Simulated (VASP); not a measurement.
A run of VASP 6.6.1 is set up as follows.

File INCAR:

```
SYSTEM = ScB2
  ALGO = Normal
  EDIFF = 1E-8
  ENCUT = 520
  GGA = PS
  ISIF = 2
  ISMEAR = -1
  LASPH = .TRUE.
  LCHARG = .FALSE.
  LEFG = .TRUE.
  LREAL = .FALSE.
  LWAVE = .FALSE.
  NBANDS = 16
  NELM = 80
  PREC = Accurate
  SIGMA = 0.03
```

File KPOINTS:

```
k-points
0
G
  12 12 9
  0 0 0
```

File POSCAR:

```
ScB2
1.0
    3.1604651836      0.0000000000      0.0000000000
   -1.5802325919      2.7370431368      0.0000000000
    0.0000000000      0.0000000000      3.5316944381
Sc B
1 2
Direct
    0.0000000000      0.0000000000      0.0000000000
    0.3333333333      0.6666666667      0.5000000000
    0.6666666667      0.3333333333      0.5000000000
```

Potentials or basis: VASP PAW PBE potentials, release 64 (Sc_sv, B).

Command:

```console
$ cat potpaw_PBE.64/Sc_sv/POTCAR potpaw_PBE.64/B/POTCAR > POTCAR
$ mpirun -np 1 vasp_std > vasp.out
```

Task: What does it give for the band gap on the k mesh?

Result: Zero (an odd number of electrons rules out a gap without spin polarisation).

Task: Estimate the pressure.

Result: -6.2 GPa.

Stress tensor (GPa, compression positive):
```
-6.34  0.00  0.00
 0.00 -6.34  0.00
 0.00  0.00 -5.81
```

Caveat: the cell stands under tension; without QUAD_EFG the Cq values of the log hold for a quadrupole moment of 1 mb, not for the nuclei; the PAW data sets were made with another functional, which shifts forces and pressure a little.

Cost: the VASP run behind this (3 atoms in its input) took 81 s on one MPI rank of Intel Xeon 8259CL. The host was shared, so the time is rough.
